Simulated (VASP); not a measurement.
# CsMg3 (Pmm2) in VASP: settings compared, part 2 of 2

VASP 6.6.1. Earlier steps stand in the parts before.

### Step 3. Relaxation of cell and atoms, AM05

INCAR

```
SYSTEM = CsMg3
PREC = Accurate
ENCUT = 600
EDIFF = 1E-7
ISMEAR = -1
SIGMA = 0.05
LREAL = .False.
LASPH = .True.
NELM = 60
ALGO = Normal
ISIF = 3
LWAVE = .False.
LCHARG = .False.
GGA = AM
IBRION = 2
NSW = 60
EDIFFG = -0.02
```

KPOINTS

```
Automatic mesh
0
Gamma
  5 5 3
  0 0 0
```

POSCAR

```
CsMg3
1.0
    3.7526040000      0.0000000000      0.0000000000
    0.0000000000      4.9007570000      0.0000000000
    0.0000000000      0.0000000000      8.4345170000
Cs Mg
1 3
Direct
    0.5000000000      0.0000000000      0.1375930000
    0.5000000000      0.5000000000      0.7490380000
    0.0000000000      0.5000000000      0.4491800000
    0.0000000000      0.0000000000      0.6641890000
```

Potentials or basis: VASP PAW PBE potentials, release 64 (Cs_sv, Mg).

The run is started by

```
cat potpaw_PBE.64/Cs_sv/POTCAR potpaw_PBE.64/Mg/POTCAR > POTCAR
mpirun -np 1 vasp_std > vasp.out
```

OUTCAR:

```text
SYSTEM = CsMg3
   PREC = Accurate
   ENCUT = 600
   EDIFF = 1E-7
   ISMEAR = -1
   LREAL = .False.
   LASPH = .True.
   NELM = 60
   ISIF = 3
   GGA = AM
   IBRION = 2
   NSW = 60
   EDIFFG = -0.02

 ion  position               nearest neighbor table
   1  0.500  0.000  0.138-
   2  0.500  0.500  0.749-   3 3.15   3 3.15   4 3.17   4 3.17   4 3.17   4 3.17
   3  0.000  0.500  0.449-   4 3.05   4 3.05   2 3.15   2 3.15
   4  0.000  0.000  0.664-   3 3.05   3 3.05   2 3.17   2 3.17   2 3.17   2 3.17

  LATTYP: Found a simple orthorhombic cell.
 ALAT       =     3.7526040000
 B/A-ratio  =     1.3059616735
 C/A-ratio  =     2.2476437695

  Lattice vectors:

 A1 = (   3.7526040000,   0.0000000000,   0.0000000000)
 A2 = (   0.0000000000,   4.9007570000,   0.0000000000)
 A3 = (   0.0000000000,   0.0000000000,   8.4345170000)

Analysis of symmetry for initial positions (statically):
=====================================================================
 Subroutine PRICEL returns:
 Original cell was already a primitive cell.

 Routine SETGRP: Setting up the symmetry group for a
 simple orthorhombic supercell.

 Subroutine GETGRP returns: Found  4 space group operations
 (whereof  4 operations were pure point group operations)
 out of a pool of  8 trial point group operations.

The static configuration has the point symmetry C_2v.

Analysis of symmetry for dynamics (positions and initial velocities):
=====================================================================
 Subroutine PRICEL returns:
 Original cell was already a primitive cell.

 Routine SETGRP: Setting up the symmetry group for a
 simple orthorhombic supercell.

 Subroutine GETGRP returns: Found  4 space group operations
 (whereof  4 operations were pure point group operations)
 out of a pool of  8 trial point group operations.

The dynamic configuration has the point symmetry C_2v.

 Subroutine INISYM returns: Found  4 space group operations
 (whereof  4 operations are pure point group operations),
 and found     1 'primitive' translations

----------------------------------------------------------------------------------------

                                     Primitive cell

  volume of cell :     155.1158

  direct lattice vectors                    reciprocal lattice vectors
     3.752604000  0.000000000  0.000000000     0.266481622  0.000000000  0.000000000
     0.000000000  4.900757000  0.000000000     0.000000000  0.204050109  0.000000000
     0.000000000  0.000000000  8.434517000     0.000000000  0.000000000  0.118560434

  length of vectors
     3.752604000  4.900757000  8.434517000     0.266481622  0.204050109  0.118560434

  position of ions in fractional coordinates (direct lattice)
     0.500000000  0.000000000  0.137593000
     0.500000000  0.500000000  0.749038000
     0.000000000  0.500000000  0.449180000
     0.000000000  0.000000000  0.664189000

  ion indices of the primitive-cell ions
   primitive index   ion index
                 1           1
                 2           2
                 3           3
                 4           4

----------------------------------------------------------------------------------------

 KPOINTS: Automatic mesh

[... 29 lines left out ...]
  0.400000  0.200000  0.000000      4.000000
[... 10 lines left out ...]
  0.200000  0.400000  0.333333      8.000000
  0.400000  0.400000  0.333333      8.000000
   k-points           NKPTS =     18   k-points in BZ     NKDIM =     18   number of bands    NBANDS=     11
   number of dos      NEDOS =    301   number of ions     NIONS =      4
   total plane-waves  NPLWV =  84000
   dimension x,y,z NGX =    30 NGY =   40 NGZ =   70
   dimension x,y,z NGXF=    60 NGYF=   80 NGZF=  140
   ions per type =               1   3
   NGX,Y,Z   is equivalent  to a cutoff of  13.29, 13.57, 13.80 a.u.
   NGXF,Y,Z  is equivalent  to a cutoff of  26.58, 27.14, 27.59 a.u.
 SYSTEM =  CsMg3
   PREC   = accura    normal or accurate (medium, high low for compatibility)
   ISTART =      0    job   : 0-new  1-cont  2-samecut
   ICHARG =      2    charge: 1-file 2-atom 10-const
   ISPIN  =      1    spin polarized calculation?
   LNONCOLLINEAR =      F non collinear calculations
   LSORBIT =      F    spin-orbit coupling
   LASPH  =      T    aspherical Exc in radial PAW
   ENCUT  =  600.0 eV  44.10 Ry    6.64 a.u.   7.49  9.79 16.85*2*pi/ulx,y,z
   NELM   =     60;   NELMIN=  2; NELMDL= -5     # of ELM steps
   EDIFF  = 0.1E-06   stopping-criterion for ELM
   LREAL  =      F    real-space projection
   EDIFFG = -.2E-01   stopping-criterion for IOM
   NSW    =     60    number of steps for IOM
   IBRION =      2    ionic relax: 0-MD 1-quasi-New 2-CG
   NFREE  =      1    steps in history (QN), initial steepest desc. (CG)
   ISIF   =      3    stress and relaxation
   ISYM   =      2    0-nonsym 1-usesym 2-fastsym
   POTIM  = 0.5000    time-step for ionic-motion
   TEBEG  =    0.0;   TEEND  =   0.0 temperature during run
   PSTRESS=    0.0 pullay stress
   NELECT =      15.0000    total number of electrons
   NUPDOWN=      -1.0000    fix difference up-down
   EMIN   =  10.00;   EMAX   =-10.00  energy-range for DOS
   EFERMI =   0.00;   METHOD = LEGACY
   ISMEAR =    -1;   SIGMA  =   0.05  broadening in eV -4-tet -1-fermi 0-gaus
   EFERMI_NEDOS =   21; number of points for ismear=-14 and -15
   IALGO  =     38    algorithm
   IMIX   =      4    mixing-type and parameters
     AMIX     =   0.40;   BMIX     =  1.00
     AMIX_MAG =   1.60;   BMIX_MAG =  1.00
  volume/ion in A,a.u.               =      38.78       261.69
  Fermi-wavevector in a.u.,A,eV,Ry     =   0.751427  1.419990  7.682419  0.564642
  Thomas-Fermi vector in A             =   1.848405
   LORBIT       =      0    0 simple, 1 ext, 2 COOP (PROOUT), +10 PAW based schemes
   GGA     = AM    functional components
   LHFCALC =     F    Hartree Fock is set to
   AEXX    =    0.0000 exact exchange contribution
   IVDW    =     0    specifies the selected vdW correction
   LEPSILON=     F    determine dielectric tensor
   LRPA    =     F    only Hartree local field effects (RPA)
 conjugate gradient relaxation of ions
 non-spin polarized calculation
  energy-cutoff  :      600.00
  volume of cell :      155.12
 maximum number of plane-waves:      5208
 NGX is ok and might be reduce to    30
   NGX = 15   NGY = 19   NGZ = 33

--------------------------------------- Ionic step        1  -------------------------------------------

 number of electron      14.9999999 magnetization

 Free energy of the ion-electron system (eV)
  ---------------------------------------------------
  ext. energy  EPLUGINS =         0.00000000
  ---------------------------------------------------
  free energy    TOTEN  =        -4.58940600 eV

  energy without entropy =       -4.56510175  energy(sigma->0) =       -4.57725388

------------------------ aborting loop because EDIFF is reached ----------------------------------------

  FORCE on cell =-STRESS in cart. coord.  units (eV):
  Direction    XX          YY          ZZ          XY          YZ          ZX
  --------------------------------------------------------------------------------------
  -------------------------------------------------------------------------------------
  Total       -1.5849883      0.3456217     -0.2279165      0.0000000      0.0000000      0.0000000
  in kB      -16.3711999      3.5698953     -2.3541290      0.0000000      0.0000000      0.0000000
  external PRESSURE =      -5.0518112 kB  Pullay stress =       0.0000000 kB
[... 95 lines left out ...]
  FREE ENERGIE OF THE ION-ELECTRON SYSTEM (eV)
  ---------------------------------------------------
  free  energy   TOTEN  =        -4.6370427473 eV

  energy  without entropy=       -4.6143327413  energy(sigma->0) =       -4.62568774

[... ionic steps 4 to 15 ...]

--------------------------------------- Ionic step       16  -------------------------------------------

 number of electron      15.0000002 magnetization

------------------------ aborting loop because EDIFF is reached ----------------------------------------
[... 71 lines left out ...]
--------------------------------------- Ionic step       18  -------------------------------------------

 number of electron      15.0000002 magnetization

 Free energy of the ion-electron system (eV)
  ---------------------------------------------------
  ext. energy  EPLUGINS =         0.00000000
  ---------------------------------------------------
  free energy    TOTEN  =        -4.64557881 eV

  energy without entropy =       -4.62715854  energy(sigma->0) =       -4.63636867

 E-fermi :   1.7027     XC(G=0):  -7.6285

 val. band max:        1.6348980719   @ k =   0.4000   0.2000   0.0000
 cond. band min:       1.7995662657   @ k =   0.0000   0.4000   0.0000
 fundamental gap:      0.1646681938
 Fermi energy:         1.7027448884

 k-point     1 :       0.0000    0.0000    0.0000
  band No.  band energies     occupation
      1     -21.5448      2.00000
      2      -8.3584      2.00000
      3      -8.2795      2.00000
      4      -7.2944      2.00000
      5      -3.7756      2.00000
      6      -0.3608      2.00000
      7       0.5729      2.00000
      8       1.5688      1.87155
      9       2.2319      0.00005
     10       3.4062      0.00000
     11       3.7288      0.00000
[... 267 lines left out ...]
  FREE ENERGIE OF THE ION-ELECTRON SYSTEM (eV)
  ---------------------------------------------------
  free  energy   TOTEN  =        -4.6455788076 eV

  energy  without entropy=       -4.6271585419  energy(sigma->0) =       -4.63636867

 reached required accuracy - stopping structural energy minimisation
```

CONTCAR:

```text
CsMg3
   1.00000000000000
     3.5764834285828231    0.0000000000000000    0.0000000000000000
     0.0000000000000000    5.0919402561004077    0.0000000000000000
     0.0000000000000000    0.0000000000000000    8.0071400075899888
  Cs              Mg
     1     3
Direct
     0.5000000000000000    0.0000000000000000    0.1364623386995116
     0.5000000000000000    0.5000000000000000    0.7558445924611824
     0.0000000000000000    0.5000000000000000    0.4467847201031004
     0.0000000000000000    0.0000000000000000    0.6609083487362055

  0.00000000E+00  0.00000000E+00  0.00000000E+00
  0.00000000E+00  0.00000000E+00  0.00000000E+00
  0.00000000E+00  0.00000000E+00  0.00000000E+00
  0.00000000E+00  0.00000000E+00  0.00000000E+00
```

Run time: 4.2 min. Hardware: 1 thread of Intel Xeon 6975P-C (Granite Rapids), shared host; peak memory 0.31 GiB.

What came out:

* Free energy: -4.6456 eV
* Relaxed volume: 36.45 Å³/atom
* Relaxed cell: a = 3.576 Å, b = 5.092 Å, c = 8.007 Å, α = 90.00°, β = 90.00°, γ = 90.00°
* Space group after relaxing (to 0.05 Å): Pmm2 (No. 25)
* Energy gained by relaxing: 14.0 meV/atom
* Ionic steps: 18
* Pressure after relaxing: 0.0 GPa
* Largest force after relaxing: 0.017 eV/Å
* Band gap on the k mesh: none (metal or under the smearing width)

Forces on the atoms (eV/Å):
```
Cs   0.000  0.000  0.017
Mg   0.000  0.000 -0.002
Mg   0.000  0.000 -0.002
Mg   0.000  0.000 -0.013
```

Step by step:
```tsv
step	energy change (eV)	largest force (eV/Å)	pressure (GPa)	volume (Å³)
1	0.0000	0.0765	-0.51	155.12
2	-0.0277	0.0467	-0.33	152.36
3	-0.0476	0.0763	-0.01	148.23
4	-0.0480	0.0895	0.05	147.54
5	-0.0480	0.0865	0.04	147.69
6	-0.0490	0.0696	-0.01	147.89
7	-0.0502	0.0211	-0.15	148.46
8	-0.0510	0.0231	-0.13	148.05
9	-0.0526	0.0349	-0.06	146.82
10	-0.0528	0.0591	0.10	144.36
11	-0.0532	0.0489	0.03	145.48
12	-0.0539	0.0408	0.03	145.42
13	-0.0554	0.0333	0.04	145.24
14	-0.0520	0.0807	0.08	144.80
15	-0.0555	0.0383	0.04	145.18
16	-0.0559	0.0300	-0.02	145.73
17	-0.0559	0.0269	-0.05	145.94
18	-0.0562	0.0167	-0.03	145.82
```

Final structure:
```yaml
crystal:
  lattice:
    - [3.57648, 0.00000, 0.00000]
    - [0.00000, 5.09194, 0.00000]
    - [0.00000, 0.00000, 8.00714]
  atoms:
    - { symbol: Cs, position: [0.50000, 0.00000, 0.13646] }
    - { symbol: Mg, position: [0.50000, 0.50000, 0.75584] }
    - { symbol: Mg, position: [0.00000, 0.50000, 0.44678] }
    - { symbol: Mg, position: [0.00000, 0.00000, 0.66091] }
```

Levels at points of the mesh, in eV from the Fermi level:
```tsv
k point	band 6	band 7	band 8	band 9	band 10	band 11
(0.00, 0.00, 0.00)	-2.06	-1.13	-0.13	0.53	1.70	2.03
```

Caveat: the PAW data sets were made with another functional, which shifts forces and pressure a little.

### Step 4. Relaxation of cell and atoms, PW91

INCAR, as its differences from that of step 3:

```diff
@@ -13,3 +13,3 @@
 LCHARG = .False.
-GGA = AM
+GGA = 91
 IBRION = 2
```

KPOINTS is that of step 3.

POSCAR is that of step 3.

The run is started by

```
cat potpaw_PBE.64/Cs_sv/POTCAR potpaw_PBE.64/Mg/POTCAR > POTCAR
mpirun -np 1 vasp_std > vasp.out
```

It took 2.7 min on 1 thread of Intel Xeon 6975P-C (Granite Rapids), shared host; peak memory 0.32 GiB.

It converged, with:

```yaml
Free_energy: -4.4293 eV
Relaxed_volume: 37.97 Å³/atom
Relaxed_cell: a = 3.655 Å, b = 5.109 Å, c = 8.134 Å, α = 90.00°, β = 90.00°, γ = 90.00°
Space_group_after_relaxing_to_0.05_Å: Pmm2 (No. 25)
Energy_gained_by_relaxing: 7.7 meV/atom
Ionic_steps: 14
Pressure_after_relaxing: 0.0 GPa
Largest_force_after_relaxing: 0.010 eV/Å
Band_gap_on_the_k_mesh: none (metal or under the smearing width)
```

Forces on the atoms (eV/Å):
```
Cs   0.000  0.000  0.006
Mg   0.000  0.000 -0.002
Mg   0.000  0.000  0.006
Mg   0.000  0.000 -0.010
```

The path:
```csv
step,energy change (eV),largest force (eV/Å),pressure (GPa),volume (Å³)
1,0.0000,0.0865,-0.08,155.12
2,-0.0144,0.0594,-0.10,154.67
3,-0.0256,0.0200,-0.10,153.76
4,-0.0264,0.0174,-0.03,153.01
5,-0.0269,0.0137,0.07,151.92
6,-0.0277,0.0129,0.06,151.98
7,-0.0295,0.0237,0.03,152.13
8,-0.0269,0.0641,-0.01,152.35
9,-0.0299,0.0329,0.02,152.19
10,-0.0299,0.0363,0.01,152.21
11,-0.0302,0.0325,-0.02,152.41
12,-0.0305,0.0252,-0.08,152.81
13,-0.0306,0.0215,-0.06,152.57
14,-0.0309,0.0099,-0.01,151.86
```

Final structure:
```
Cs Mg
1.0
     3.65455    0.00000    0.00000
     0.00000    5.10866    0.00000
     0.00000    0.00000    8.13410
Cs Mg
1 3
Direct
  0.50000 0.00000 0.13735
  0.50000 0.50000 0.75016
  0.00000 0.50000 0.44909
  0.00000 0.00000 0.66340
```

Levels at points of the mesh, in eV from the Fermi level:
```csv
k point,band 4,band 5,band 6,band 7,band 8,band 9,band 10,band 11
"(0.00, 0.00, 0.00)",-9.26,-5.43,-2.10,-1.07,-0.11,0.56,1.77,1.91
```

Caveat: the PAW data sets were made with another functional, which shifts forces and pressure a little. The run has no spin-orbit coupling, so splittings on Cs are missing.

### Step 5. Relaxation of cell and atoms, r2SCAN

INCAR, as its differences from that of step 4:

```diff
@@ -13,3 +13,4 @@
 LCHARG = .False.
-GGA = 91
+METAGGA = R2SCAN
+LMIXTAU = .True.
 IBRION = 2
```

KPOINTS is that of step 4.

POSCAR is that of step 4.

The run is started by

```
cat potpaw_PBE.64/Cs_sv/POTCAR potpaw_PBE.64/Mg/POTCAR > POTCAR
mpirun -np 1 vasp_std > vasp.out
```

Wall time 7.2 min (1 thread of Intel Xeon 6975P-C (Granite Rapids), shared host); peak memory 0.35 GiB.

Results (log left out):

```
Free energy                            : -36.4644 eV
Relaxed volume                         : 37.86 Å³/atom
Relaxed cell                           : a = 3.572 Å, b = 4.999 Å, c = 8.480 Å, α = 90.00°, β = 90.00°, γ = 90.00°
Space group after relaxing (to 0.05 Å) : Pmm2 (No. 25)
Energy gained by relaxing              : 13.3 meV/atom
Ionic steps                            : 7
Pressure after relaxing                : 0.0 GPa
Largest force after relaxing           : 0.020 eV/Å
Band gap on the k mesh                 : none (metal or under the smearing width)
```

Forces on the atoms (eV/Å):
```
Cs   0.000  0.000 -0.015
Mg   0.000  0.000 -0.008
Mg   0.000  0.000  0.020
Mg   0.000  0.000  0.003
```

Step by step:
| step | energy change (eV) | largest force (eV/Å) | pressure (GPa) | volume (Å³) |
| --- | --- | --- | --- | --- |
| 1 | 0.0000 | 0.1382 | -0.22 | 155.12 |
| 2 | -0.0318 | 0.0978 | -0.17 | 153.88 |
| 3 | -0.0528 | 0.0469 | -0.04 | 151.98 |
| 4 | -0.0529 | 0.0431 | -0.03 | 151.81 |
| 5 | -0.0529 | 0.0446 | -0.04 | 151.88 |
| 6 | -0.0531 | 0.0323 | 0.00 | 151.66 |
| 7 | -0.0532 | 0.0198 | 0.03 | 151.43 |

Final structure:
```
CELL_PARAMETERS angstrom
3.57193 0.00000 0.00000
0.00000 4.99947 0.00000
0.00000 0.00000 8.47987
ATOMIC_POSITIONS crystal
Cs 0.50000 0.00000 0.13719
Mg 0.50000 0.50000 0.74671
Mg 0.00000 0.50000 0.45084
Mg 0.00000 0.00000 0.66526
```

Levels at points of the mesh, in eV from the Fermi level:
```
           k point  band 4  band 5  band 6  band 7  band 8  band 9  band 10  band 11
(0.00, 0.00, 0.00)   -9.75   -5.89   -2.49   -1.17   -0.11    0.88     2.03     2.13
```

Caveat: the PAW data sets were made with another functional, which shifts forces and pressure a little.

### Step 6. The runs side by side

```tsv
level	gap on the mesh (eV)	pressure (GPa)	relaxed volume (Å³/atom)	largest force (eV/Å)
BLYP	none	0.0	42.08	0.02
AM05	none	0.0	36.45	0.02
PW91	none	0.0	37.97	0.01
r2SCAN	none	0.0	37.86	0.02
```

Alike in all rows: task relaxation of cell and atoms; potentials or basis VASP PAW PBE potentials, release 64 (Cs_sv, Mg); no spin polarisation; cell relaxed; k mesh 5 × 5 × 3; cutoff (eV) 600; smearing fermi-dirac 0.05 eV.

Caveats: the PAW data sets were made with another functional, which shifts forces and pressure a little.

Total energies depend on the potentials used, so only differences within one code and one set of settings carry meaning.
